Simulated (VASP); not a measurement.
# WS2 (Tungstenite): interstitial Li from one void to a neighbouring one

Wanted: the minimum-energy path in WS2 (Tungstenite) for this move: interstitial Li from one void to a neighbouring one. The start is a cell from a database of measured crystal structures.

Program: VASP 6.6.1. Level of theory: PBE, no spin polarisation; plane waves and PAW (W, S), in the first sound run; inputs show where later runs differ. Results are calculated unless marked as measured.

This is a report of a sequence of runs, with most program output left out.

The database entry behind the starting cell differs from later determinations by our own check (an axis about 1.4 % long against later determinations), so it need not match the best structure at ambient conditions.

### Step 1. The host crystal

Symmetry: P6_3/mmc, No. 194, hexagonal system. Conventional cell: a = 3.180 Å, b = 3.180 Å, c = 12.500 Å, α = 90.00°, β = 90.00°, γ = 120.00°. Nearest to W lie 6 S at 2.41 Å. S has 3 W at 2.41 Å nearest. Farther neighbours and most contacts between anions are not listed.

### Step 2. Relax the host

The later steps need the crystal at this functional's own lattice; a raised cutoff keeps the stress reliable while the cell changes.

INCAR reads:

```
SYSTEM = WS2
PREC = Accurate
ENCUT = 350
EDIFF = 1E-06
NELM = 120
ISMEAR = 0
SIGMA = 0.1
LREAL = .FALSE.
ALGO = Normal
GGA = PE
NBANDS = 24
LASPH = .TRUE.
LORBIT = 11
LWAVE = .FALSE.
LCHARG = .FALSE.
KPAR = 5
IBRION = 2
NSW = 40
ISIF = 3
EDIFFG = -0.02
POTIM = 0.4
```

POSCAR reads:

```
WS2
1.0
    3.1800000000      0.0000000000      0.0000000000
   -1.5900000000      2.7539607840      0.0000000000
    0.0000000000      0.0000000000     12.5000000000
W S
2 4
Direct
    0.6666666667      0.3333333333      0.7500000000
    0.3333333333      0.6666666667      0.2500000000
    0.6666666667      0.3333333333      0.3750000000
    0.3333333333      0.6666666667      0.8750000000
    0.6666666667      0.3333333333      0.1250000000
    0.3333333333      0.6666666667      0.6250000000
```

KPOINTS reads:

```
Automatic mesh
0
Gamma
7 7 2
0 0 0
```

PAW data sets: W and S (PBE family, release 64).

Run with:

```
> mpirun -np 5 vasp_std
```

Run time: 1.7 min. Hardware: 5 MPI ranks of Intel Xeon Platinum 8259CL at 2.50GHz (Skylake/Cascade Lake), shared host; peak memory 1 GiB.

This run has no spin polarisation, so a moment on W, if there is one, isn't seen. The gap is read on the k-mesh alone, so it is an upper bound where the band edges lie off the mesh. The data set W keeps the semicore shell frozen, which is cheaper and a little less accurate. The run keeps the 24 symmetry operations of its start, so it cannot find a distortion of lower symmetry.

Step by step:

```
step  energy less that of the first step (eV)  largest force (eV/Å)  pressure (GPa)  volume (Å³)
   1                                   0.0000                0.0700            1.46       109.47
   2                                   0.0024                0.4203           -1.95       111.58
   3                                  -0.0061                0.1584           -0.14       110.43
   4                                  -0.0110                0.1594            0.00       110.64
   5                                  -0.0203                0.1605            0.45       111.27
   6                                  -0.0174                0.1536            1.48       112.48
   7                                  -0.0228                0.1509            0.87       111.75
   8                                  -0.0254                0.1519            0.77       112.09
   9                                  -0.0323                0.1547            0.39       113.11
  10                                  -0.0415                0.1547           -0.26       115.16
  11                                  -0.0440                0.1390           -1.34       119.31
  12                                  -0.0455                0.1408           -0.90       117.59
  13                                  -0.0477                0.0957            0.41       117.92
  14                                  -0.0483                0.0207            0.01       117.82
  15                                  -0.0486                0.0146            0.07       117.87
  16                                  -0.0487                0.0071            0.17       117.94
  17                                  -0.0488                0.0364           -0.12       118.22
  18                                  -0.0488                0.0152            0.01       118.08
```

```
conventional cell, symmetrised  before   after  change
                         a (Å)   3.180   3.180  -0.0 %
                         b (Å)   3.180   3.180  -0.0 %
                         c (Å)  12.500  13.485  +7.9 %
              volume (Å³/atom)   18.24   19.68  +7.9 %
```

The atoms that moved most (Å, as changes of fractional coordinates times the final cell):

```
atom     dx     dy      dz  length
  S4  0.000  0.000  -0.115   0.115
  S6  0.000  0.000   0.115   0.115
  S5  0.000  0.000   0.115   0.115
  S3  0.000  0.000  -0.115   0.115
```

Final coordinates:

```xyz
6
Lattice="3.1799 0.0000 0.0000 -1.5899 2.7539 0.0000 0.0000 0.0000 13.4845" Properties=species:S:1:pos:R:3 pbc="T T T"
W     1.5899    0.9180   10.1134
W     0.0000    1.8359    3.3711
S     1.5899    0.9180    4.9416
S     0.0000    1.8359   11.6839
S     1.5899    0.9180    1.8006
S     0.0000    1.8359    8.5429
```

This step gave:

| Quantity | Value |
| --- | --- |
| electronic cycles | 152 |
| electrons | 36 |
| free energy (TOTEN) | -47.42 eV |
| Fermi energy | 5.425 eV |
| labelled metallic, from the levels on this mesh | no |
| gap on the k-mesh | 1.471 eV |
| least direct gap on the k-mesh | 2.381 eV |

The run ended after 18 ionic steps, 0.049 eV below its first step, once forces and stress met EDIFFG = -0.02.

An edge changed by 8 % against the database cell. Without a dispersion term, weakly bound directions of a crystal swell by this much or more.

### Step 3. Relax the host again, on a new basis

The volume changed by more than 5 %, so the plane waves of the start no longer fit; a second relaxation removes that error.

Edit INCAR of step 2 so:

```diff
@@ -17,3 +17,3 @@
 IBRION = 2
-NSW = 40
+NSW = 30
 ISIF = 3
```

POSCAR reads:

```
WS2
1.0
    3.1798941756      0.0000000000      0.0000000000
   -1.5899470878      2.7538691374      0.0000000000
    0.0000000000      0.0000000000     13.4845026101
W S
2 4
Direct
    0.6666666667      0.3333333333      0.7500000000
    0.3333333333      0.6666666667      0.2500000000
    0.6666666667      0.3333333333      0.3664671739
    0.3333333333      0.6666666667      0.8664671739
    0.6666666667      0.3333333333      0.1335328261
    0.3333333333      0.6666666667      0.6335328261
```

KPOINTS is that of step 2.

Run with:

```
> mpirun -np 5 vasp_std
```

Wall time 74 s (5 MPI ranks); peak memory 1.1 GiB.

Step by step:

```
step  energy less that of the first step (eV)  largest force (eV/Å)  pressure (GPa)  volume (Å³)
   1                                   0.0000                0.0162            0.14       118.08
   2                                  -0.0001                0.0427           -0.10       118.32
   3                                  -0.0001                0.0383           -0.07       118.28
   4                                  -0.0002                0.0325           -0.05       118.34
   5                                  -0.0005                0.0152           -0.01       118.52
   6                                  -0.0007                0.0204            0.05       118.88
   7                                  -0.0008                0.0193            0.02       118.93
   8                                  -0.0009                0.0170            0.00       119.06
   9                                  -0.0013                0.0110           -0.05       119.34
  10                                  -0.0018                0.0009           -0.16       119.89
  11                                  -0.0024                0.0186           -0.34       120.98
  12                                  -0.0028                0.0016           -0.16       121.09
  13                                  -0.0031                0.0296            0.17       121.26
  14                                  -0.0031                0.0263            0.12       121.24
  15                                  -0.0030                0.0142           -0.01       121.17
```

```
conventional cell, symmetrised  before   after  change
                         a (Å)   3.180   3.183  +0.1 %
                         b (Å)   3.180   3.183  +0.1 %
                         c (Å)  13.485  13.812  +2.4 %
              volume (Å³/atom)   19.68   20.19  +2.6 %
```

The atoms that moved most (Å, as changes of fractional coordinates times the final cell):

```
atom     dx     dy      dz  length
  S4  0.000  0.000  -0.040   0.040
  S6  0.000  0.000   0.040   0.040
  S5  0.000  0.000   0.040   0.040
  S3  0.000  0.000  -0.040   0.040
```

Final coordinates:

```cif
data_structure
_symmetry_space_group_name_H-M 'P 1'
_symmetry_Int_Tables_number 1
_cell_length_a 3.1827
_cell_length_b 3.1827
_cell_length_c 13.8122
_cell_angle_alpha 90.000
_cell_angle_beta 90.000
_cell_angle_gamma 120.000
_cell_volume 121.17
loop_
_atom_site_label
_atom_site_type_symbol
_atom_site_fract_x
_atom_site_fract_y
_atom_site_fract_z
_atom_site_occupancy
W1 W 0.66667 0.33333 0.75000 1
W2 W 0.33333 0.66667 0.25000 1
S3 S 0.66667 0.33333 0.36355 1
S4 S 0.33333 0.66667 0.86355 1
S5 S 0.66667 0.33333 0.13645 1
S6 S 0.33333 0.66667 0.63645 1
```

This step gave:

| Item | Value |
| --- | --- |
| electronic cycles | 99 |
| free energy (TOTEN) | -47.44 eV |
| Fermi energy | 5.129 eV |
| gap on the k-mesh | 1.554 eV |
| least direct gap on the k-mesh | 2.386 eV |

The run ended after 15 ionic steps, 0.003 eV below its first step, once forces and stress met EDIFFG = -0.02.

### Step 4. Relax the start

This step: PBE, no spin polarisation; plane waves and PAW (W, S, Li) (VASP 6.6.1).

System of this step: Tungstenite. The cell holds 25 atoms: 8 W, 16 S and 1 Li. Cell: a = 6.365 Å, b = 6.365 Å, c = 13.812 Å, α = 90.0°, β = 90.0°, γ = 120.0°. It derives from WS2 (Tungstenite). Nearest the centre at fractional (0.000, 0.250, 0.000): Li25 at 1.57 Å, S13 at 2.08 Å, S19 at 2.11 Å, S15 at 3.08 Å, S18 at 3.08 Å, S16 at 3.08 Å, S17 at 3.09 Å, W5 at 3.56 Å. The cell carries charge +1.

A path needs two true minima; the start is relaxed with symmetry off.

This cell carries charge +1, set by NELECT and balanced by a uniform background.

INCAR reads:

```
SYSTEM = LiW8S16
PREC = Normal
ENCUT = 280
EDIFF = 1E-05
NELM = 120
ISMEAR = 0
SIGMA = 0.05
LREAL = Auto
ALGO = Fast
GGA = PE
NELECT = 144
NBANDS = 90
LASPH = .TRUE.
LORBIT = 11
LWAVE = .FALSE.
LCHARG = .FALSE.
NCORE = 5
IBRION = 2
NSW = 60
ISIF = 2
EDIFFG = -0.05
POTIM = 0.4
MAXMIX = 40
ISYM = 0
```

POSCAR reads:

```
LiW8S16
1.0
    6.3653693234      0.0000000000      0.0000000000
   -3.1826846616      5.5125715384      0.0000000000
    0.0000000000      0.0000000000     13.8121848871
W S Li
8 16 1
Direct
    0.3359096039      0.1696475554      0.7504784718
    0.3308811590      0.6699513618      0.7506463490
    0.8327003943      0.1687750042      0.7505278997
    0.8343090571      0.6667697845      0.7507916387
    0.1640572023      0.3327422845      0.2493018928
    0.1686202996      0.8334774479      0.2495765236
    0.6637433532      0.3324002216      0.2500117899
    0.6681481994      0.8380282885      0.2514577336
    0.3213881199      0.1598131927      0.3633011023
    0.3323943665      0.6674417785      0.3638688532
    0.8379703409      0.1626321765      0.3630074008
    0.8409248670      0.6690129509      0.3645142854
    0.1620619911      0.3273539998      0.8637966601
    0.1647827289      0.8288804131      0.8625648617
    0.6647264923      0.3299057075      0.8634118771
    0.6670312291      0.8334624427      0.8628210630
    0.3368154992      0.1698998834      0.1369104156
    0.3320896959      0.6693211529      0.1357197447
    0.8341513971      0.1627781459      0.1377699739
    0.8310050193      0.6621361172      0.1359913029
    0.1673315092      0.3343230396      0.6350236230
    0.1635493522      0.8340574401      0.6357699763
    0.6687844209      0.3360889239      0.6340583894
    0.6696875074      0.8377764392      0.6360150104
   -0.0011829837      0.0027291939      0.0003669898
```

KPOINTS reads:

```
Automatic mesh
0
Gamma
2 2 1
0 0 0
```

Potentials, in the order of the species: W, S and Li (PBE family, release 64).

Run with:

```
> mpirun -np 5 vasp_std
```

Wall time 92 s (5 MPI ranks); peak memory 0.66 GiB; 7.1 min of CPU time.

The steps of the relaxation:

```
step  energy less that of the first step (eV)  largest force (eV/Å)
   1                                   0.0000                1.3768
   2                                  -0.1462                0.6348
   3                                  -0.1591                0.4864
   4                                  -0.1864                0.2356
   5                                  -0.1873                0.2547
   6                                  -0.1980                0.0958
   7                                  -0.1982                0.1070
   8                                  -0.2005                0.0719
   9                                  -0.2013                0.0625
  10                                  -0.2019                0.0324
```

The atoms that moved most (Å):

```
atom      dx      dy      dz  length
  S9   0.060   0.039   0.001   0.071
 S11  -0.047   0.022   0.005   0.052
 S12  -0.039  -0.023  -0.015   0.048
  W8   0.003  -0.032  -0.013   0.035
 S14  -0.013   0.031   0.007   0.034
 S17  -0.020  -0.025  -0.002   0.032
 S13   0.007   0.028  -0.011   0.031
 S24  -0.015  -0.027   0.005   0.031
```

The relaxed structure:

```cif
data_structure
_symmetry_space_group_name_H-M 'P 1'
_symmetry_Int_Tables_number 1
_cell_length_a 6.3654
_cell_length_b 6.3654
_cell_length_c 13.8122
_cell_angle_alpha 90.000
_cell_angle_beta 90.000
_cell_angle_gamma 120.000
_cell_volume 484.66
loop_
_atom_site_label
_atom_site_type_symbol
_atom_site_fract_x
_atom_site_fract_y
_atom_site_fract_z
_atom_site_occupancy
W1 W 0.33384 0.16728 0.74924 1
W2 W 0.33292 0.66703 0.75055 1
W3 W 0.83250 0.16750 0.74923 1
W4 W 0.83244 0.66603 0.74923 1
W5 W 0.16690 0.33384 0.25054 1
W6 W 0.16697 0.83244 0.25050 1
W7 W 0.66644 0.33256 0.24932 1
W8 W 0.66565 0.83221 0.25054 1
S9 S 0.33431 0.16688 0.36338 1
S10 S 0.33310 0.66635 0.36424 1
S11 S 0.83264 0.16663 0.36340 1
S12 S 0.83262 0.66478 0.36344 1
S13 S 0.16575 0.33249 0.86298 1
S14 S 0.16545 0.83446 0.86306 1
S15 S 0.66642 0.33378 0.86287 1
S16 S 0.66775 0.83457 0.86302 1
S17 S 0.33149 0.16542 0.13679 1
S18 S 0.33333 0.66634 0.13692 1
S19 S 0.83378 0.16535 0.13686 1
S20 S 0.83399 0.66736 0.13678 1
S21 S 0.16685 0.33479 0.63638 1
S22 S 0.16675 0.83280 0.63637 1
S23 S 0.66619 0.33352 0.63550 1
S24 S 0.66493 0.83294 0.63635 1
Li25 Li 0.99886 0.00206 0.00021 1
```

A gap read on the k-mesh alone can miss the band edges.

This step gave:

* electronic cycles: 82
* electrons: 144
* free energy (TOTEN): -198.4437 eV
* Fermi energy: 5.079 eV
* gap on the k-mesh: 1.672 eV
* least direct gap on the k-mesh: 2.510 eV

The run ended after 10 ionic steps, 0.202 eV below its first step, once the forces on the free atoms met EDIFFG = -0.05.

### Step 5. Relax the end

The end state is relaxed in the same way, so that both ends share their errors.

This cell carries charge +1, set by NELECT and balanced by a uniform background.

INCAR is that of step 4.

POSCAR reads:

```
LiW8S16
1.0
    6.3653693234      0.0000000000      0.0000000000
   -3.1826846616      5.5125715384      0.0000000000
    0.0000000000      0.0000000000     13.8121848871
W S Li
8 16 1
Direct
    0.3355219658      0.1654141996      0.7478543318
    0.3321789314      0.6650491705      0.7511226664
    0.8309833098      0.1607498301      0.7482694076
    0.8373433177      0.6691329022      0.7490729296
    0.1674716575      0.3349499057      0.2506782480
    0.1698850949      0.8342638813      0.2498626889
    0.6677685204      0.3371636430      0.2467407701
    0.6662908747      0.8334530600      0.2479360992
    0.3331975875      0.1643037730      0.3648029890
    0.3341525906      0.6690944020      0.3653190534
    0.8329479096      0.1634894883      0.3613614431
    0.8386405810      0.6662628906      0.3625571318
    0.1667726957      0.3326388794      0.8647880710
    0.1667982112      0.8333832178      0.8625194625
    0.6662665794      0.3295823916      0.8645183775
    0.6686890461      0.8278016644      0.8599830796
    0.3398935442      0.1759106203      0.1349964923
    0.3304720559      0.6688034876      0.1352284661
    0.8311119032      0.1654036718      0.1372161656
    0.8325639621      0.6676748452      0.1361902087
    0.1634325326      0.3321729810      0.6350696526
    0.1646484036      0.8292558670      0.6348633207
    0.6711479648      0.3331403772      0.6363677783
    0.6675104653      0.8318064343      0.6361149098
    0.0018481303      0.5010246247     -0.0016786580
```

KPOINTS is that of step 4.

Run with:

```
> mpirun -np 5 vasp_std
```

Run time: 83 s. Hardware: 5 MPI ranks; peak memory 0.65 GiB; 6.4 min of CPU time.

The steps of the relaxation:

```
step  energy less that of the first step (eV)  largest force (eV/Å)
   1                                   0.0000                1.4412
   2                                  -0.1524                0.6060
   3                                  -0.1579                0.2869
   4                                  -0.1819                0.2350
   5                                  -0.1832                0.3461
   6                                  -0.1914                0.0794
   7                                  -0.1914                0.0783
   8                                  -0.1928                0.0539
   9                                  -0.1934                0.0548
  10                                  -0.1940                0.0280
```

The atoms that moved most (Å):

```
atom      dx      dy      dz  length
 S17  -0.010  -0.043   0.017   0.047
  W7   0.004  -0.017   0.043   0.046
 S16  -0.021   0.019   0.034   0.045
 S12  -0.038   0.013   0.002   0.041
 S10   0.009  -0.003  -0.037   0.038
  W2   0.016   0.001  -0.033   0.037
 S21   0.030  -0.007   0.011   0.033
 S15   0.007   0.014  -0.028   0.032
```

Final coordinates:

```
W S Li
1.0
     6.36537    0.00000    0.00000
    -3.18268    5.51257    0.00000
     0.00000    0.00000   13.81218
W S Li
8 16 1
Direct
  0.33379 0.16497 0.74998
  0.33477 0.66531 0.74871
  0.83314 0.16350 0.74875
  0.83326 0.66519 0.74872
  0.16789 0.33400 0.24987
  0.16819 0.83575 0.24981
  0.66680 0.33402 0.24985
  0.66754 0.83430 0.24858
  0.33455 0.16832 0.36356
  0.33533 0.66860 0.36267
  0.83333 0.16630 0.36278
  0.83377 0.66860 0.36272
  0.16622 0.33211 0.86251
  0.16647 0.83030 0.86242
  0.66860 0.33215 0.86246
  0.66700 0.83118 0.86246
  0.33446 0.16808 0.13621
  0.33280 0.66704 0.13614
  0.83480 0.16893 0.13604
  0.83516 0.66701 0.13606
  0.16749 0.33088 0.63589
  0.16776 0.83286 0.63588
  0.66599 0.33070 0.63588
  0.66705 0.83116 0.63502
  0.00138 0.50067 0.99879
```

This step gave:

```
electronic cycles              : 76
free energy (TOTEN)            : -198.4430 eV
Fermi energy                   : 5.086 eV
least direct gap on the k-mesh : 2.509 eV
```

The run ended after 10 ionic steps, 0.194 eV below its first step, once the forces on the free atoms met EDIFFG = -0.05.

[end of part 1 of 2]

[Lines on the potential files, build, host, timing and source positions are cut from VASP's logs without a mark.]

[Logs are printed without paths, hosts, clocks, repeated set-up lines and the standing remarks that a program may print on its own settings, such as how far it seeks lower states.]

[Hosts, paths, dates, database ids (printed as entryN), source tags and the programs' standing remarks are cut or masked in the printed files.]

[Runs that stopped without an error message from VASP are left out.]
